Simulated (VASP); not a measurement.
# A slab model of the (0 1 0) face of CsI

How does the (0 1 0) face of CsI behave as a surface? The start is a computed cell from the Materials Project.

Program: VASP 6.6.1. Level of theory: PBEsol; plane waves and PAW (Cs_sv, I). Results are calculated unless marked as measured.

### 1. Starting point

Symmetry: Pmmn, No. 59, orthorhombic system. Conventional cell: a = 5.525 Å, b = 7.833 Å, c = 5.491 Å, α = 90.00°, β = 90.00°, γ = 90.00°. Cs has 6 I at 3.88 to 3.92 Å nearest. Nearest to I lie 6 Cs at 3.88 to 3.92 Å. Farther neighbours and most contacts between anions are not listed.

### 2. The bulk reference

The surface energy counts from the bulk crystal, run with the slab's cutoff and functional on a dense mesh.

The input, INCAR:

```
SYSTEM = CsI
PREC = Normal
ENCUT = 300
EDIFF = 1E-05
NELM = 120
ISMEAR = 0
SIGMA = 0.05
LREAL = .FALSE.
ALGO = Fast
GGA = PS
NBANDS = 22
LORBIT = 11
LWAVE = .FALSE.
LCHARG = .FALSE.
KPAR = 2
```

The input, POSCAR:

```
CsI
1.0
    5.5254198900      0.0000000000      0.0000000000
    0.0000000000      7.8330533400      0.0000000000
    0.0000000000      0.0000000000      5.4913686400
Cs I
2 2
Direct
    0.5000000000      0.5000000000      0.7581841300
    0.0000000000      0.0000000000      0.2418158700
    0.5000000000      0.0000000000      0.7376537500
    0.0000000000      0.5000000000      0.2623462500
```

The input, KPOINTS:

```
Automatic mesh
0
Gamma
8 6 8
0 0 0
```

Potentials, in the order of the species: Cs_sv and I (PBE family, release 64).

The run is started by

```
mpirun -np 2 vasp_std
```

Log:

```text
[banner, memory and clock lines left out]
running    2 mpi-ranks, on    1 nodes
 distrk:  each k-point on    1 cores,    2 groups
 distr:  one band on    1 cores,    1 groups

 POSCAR found type information on POSCAR CsI
 POSCAR found :  2 types and       4 ions
|                                                                             |
|               ----> ADVICE to this user running VASP <----                  |
|                                                                             |
|     You enforced a specific xc type in the INCAR file but a different       |
|     [... a line on the potential file left out ...]
|     I HOPE YOU KNOW WHAT YOU ARE DOING!                                     |
|                                                                             |

 LDA part: xc-table for (Slater+PW92), standard interpolation
 POSCAR, INCAR and KPOINTS ok, starting setup
 FFT: planning ... GRIDC
 FFT: planning ... GRID_SOFT
 FFT: planning ... GRID
 WAVECAR not read
 entering main loop
       N       E                     dE             d eps       ncg     rms          rms(c)
DAV:   1     0.173407210826E+03    0.17341E+03   -0.87456E+03  4400   0.738E+02
DAV:   2     0.442538064005E+01   -0.16898E+03   -0.16263E+03  6284   0.166E+02
DAV:   3    -0.114952578718E+02   -0.15921E+02   -0.15885E+02  5546   0.587E+01
DAV:   4    -0.117846593423E+02   -0.28940E+00   -0.28935E+00  6146   0.974E+00
DAV:   5    -0.117868872145E+02   -0.22279E-02   -0.22277E-02  5546   0.785E-01    0.197E+00
RMM:   6    -0.115104359780E+02    0.27645E+00   -0.39305E-01  4750   0.178E+00    0.119E+00
RMM:   7    -0.114890069634E+02    0.21429E-01   -0.56039E-01  5764   0.199E+00    0.959E-01
RMM:   8    -0.115051124908E+02   -0.16106E-01   -0.35211E-02  5133   0.721E-01    0.258E-01
RMM:   9    -0.115090300914E+02   -0.39176E-02   -0.13250E-02  5474   0.470E-01    0.113E-01
RMM:  10    -0.115094580580E+02   -0.42797E-03   -0.31066E-03  5528   0.173E-01    0.542E-02
RMM:  11    -0.115098790118E+02   -0.42095E-03   -0.83270E-04  5403   0.136E-01    0.210E-02
RMM:  12    -0.115099426971E+02   -0.63685E-04   -0.22323E-04  5265   0.576E-02    0.116E-02
RMM:  13    -0.115099432909E+02   -0.59380E-06   -0.43425E-05  4536   0.245E-02
   1 F= -.11509943E+02 E0= -.11509943E+02  d E =-.581702E-11
```

Wall time 50 s (2 MPI ranks of AMD EPYC 7R43, shared host); peak memory 0.52 GiB.

The logs omit lines about the potential files and the build; timing stands in the text.

Parts of OUTCAR (step 2):

```text
ion  position               nearest neighbor table
   1  0.500  0.500  0.758-
   2  0.000  0.000  0.242-
   3  0.500  0.000  0.738-
   4  0.000  0.500  0.262-

  LATTYP: Found a simple orthorhombic cell.
 ALAT       =     5.4913686400
 B/A-ratio  =     1.0062008676
 C/A-ratio  =     1.4264300675

 Subroutine GETGRP returns: Found  8 space group operations
 (whereof  4 operations were pure point group operations)

The static configuration has the point symmetry C_2v.
 The point group associated with its full space group is D_2h.

 Found    100 irreducible k-points:

   k-points           NKPTS =    100   k-points in BZ     NKDIM =    100   number of bands    NBANDS=     22

   dimension x,y,z NGX =    24 NGY =   36 NGZ =   24
   dimension x,y,z NGXF=    48 NGYF=   72 NGZF=   48

   ENCUT  =  300.0 eV  22.05 Ry    4.70 a.u.   7.80 11.06  7.76*2*pi/ulx,y,z

   NELECT =      32.0000    total number of electrons

 k-points in reciprocal lattice and weights: Automatic mesh
   0.00000000  0.00000000  0.00000000       0.003
   0.12500000  0.00000000  0.00000000       0.005
   0.25000000  0.00000000  0.00000000       0.005
   0.37500000  0.00000000  0.00000000       0.005
   0.50000000  0.00000000  0.00000000       0.003
   0.00000000  0.16666667  0.00000000       0.005
   0.12500000  0.16666667  0.00000000       0.010
   0.25000000  0.16666667  0.00000000       0.010
   0.37500000  0.16666667  0.00000000       0.010
[...]
0.37500000  0.50000000  0.50000000       0.005
   0.50000000  0.50000000  0.50000000       0.003

 average (electrostatic) potential at core
       1 -50.2241       2 -50.2241       3 -94.2124       4 -94.2124

 E-fermi :  -0.6287

 k-point     1 :       0.0000    0.0000    0.0000
  band No.  band energies     occupation
    ...
     12      -0.9419      2.00000
     13      -0.9321      2.00000
     14      -0.8437      2.00000
     15      -0.8413      2.00000
     16      -0.8360      2.00000
     17       2.9358      0.00000
     18       3.5670      0.00000
     19       4.7489      0.00000
     20       4.7637      0.00000
     21       4.8076      0.00000
    ...

 k-point     2 :       0.1250    0.0000    0.0000
  band No.  band energies     occupation
    ...
     12      -1.0314      2.00000
     13      -0.9702      2.00000
     14      -0.9521      2.00000
     15      -0.8836      2.00000
     16      -0.8577      2.00000
     17       3.1443      0.00000
     18       3.7329      0.00000
     19       4.7111      0.00000
     20       4.8734      0.00000
     21       4.9085      0.00000
    ...

 k-point     3 :       0.2500    0.0000    0.0000
  band No.  band energies     occupation
    ...
     12      -1.1918      2.00000
     13      -1.1177      2.00000
     14      -1.0546      2.00000
     15      -0.9953      2.00000
     16      -0.8973      2.00000
     17       3.6505      0.00000
     18       4.1848      0.00000
     19       4.6419      0.00000
     20       5.0679      0.00000
     21       5.3612      0.00000
    ...

  Total       -0.7934983     -0.9056235     -0.7599562      0.0000000      0.0000000      0.0000000
  in kB       -5.3490864     -6.1049385     -5.1229742      0.0000000      0.0000000      0.0000000
  external PRESSURE =      -5.5256663 kB  Pullay stress =       0.0000000 kB

  energy-cutoff  :      300.00
  volume of cell :      237.67
      direct lattice vectors                 reciprocal lattice vectors
     5.525419890  0.000000000  0.000000000     0.180981721  0.000000000  0.000000000
     0.000000000  7.833053340  0.000000000     0.000000000  0.127664138  0.000000000
     0.000000000  0.000000000  5.491368640     0.000000000  0.000000000  0.182103965

 POSITION                                       TOTAL-FORCE (eV/Angst)
 -----------------------------------------------------------------------------------
      2.76271      3.91653      4.16347         0.000000      0.000000      0.000619
      0.00000      0.00000      1.32790         0.000000      0.000000     -0.000619
      2.76271      0.00000      4.05073         0.000000      0.000000      0.025777
      0.00000      3.91653      1.44064         0.000000      0.000000     -0.025777
 -----------------------------------------------------------------------------------
    total drift:                               -0.000000     -0.000000      0.000000

  FREE ENERGIE OF THE ION-ELECTRON SYSTEM (eV)
  ---------------------------------------------------
  free  energy   TOTEN  =       -11.5099432909 eV

  energy  without entropy=      -11.5099432909  energy(sigma->0) =      -11.50994329

 total charge
# of ion       s       p       d       tot
------------------------------------------
    1        1.854   4.701   0.025   6.580
    2        1.854   4.701   0.025   6.580
    3        1.493   2.825   0.001   4.319
    4        1.493   2.825   0.001   4.319
--------------------------------------------------
tot          6.694  15.053   0.052  21.799

[... 3 further parts left out ...]
```

The gap is read on the k-mesh alone, so it is an upper bound where the band edges lie off the mesh. The PAW data sets were made with PBE, which is usual practice but a small mismatch for other functionals.

This step gave:

```yaml
electronic_cycles: 13
electrons: 32
free_energy_toten: -11.51 eV
fermi_energy: -0.6287 eV
labelled_metallic_from_the_levels_on_this_mesh: no
gap_on_the_k_mesh: 3.772 eV
least_direct_gap_on_the_k_mesh: 3.772 eV
```

Energy at zero smearing: -11.50994 eV.

[end of part 1 of 3]

[Lines on the potential files, build, host, timing and source positions are cut from VASP's logs without a mark.]

[Logs are printed without paths, hosts, clocks, repeated set-up lines and the standing remarks that a program may print on its own settings, such as how far it seeks lower states.]

[Hosts, paths, dates, database ids (printed as entryN), source tags and the programs' standing remarks are cut or masked in the printed files.]

[In band tables of VASP the shares of atoms and orbitals are scaled to a sum of 1 inside the atoms' spheres.]

[Runs that stopped without an error message from VASP are left out.]
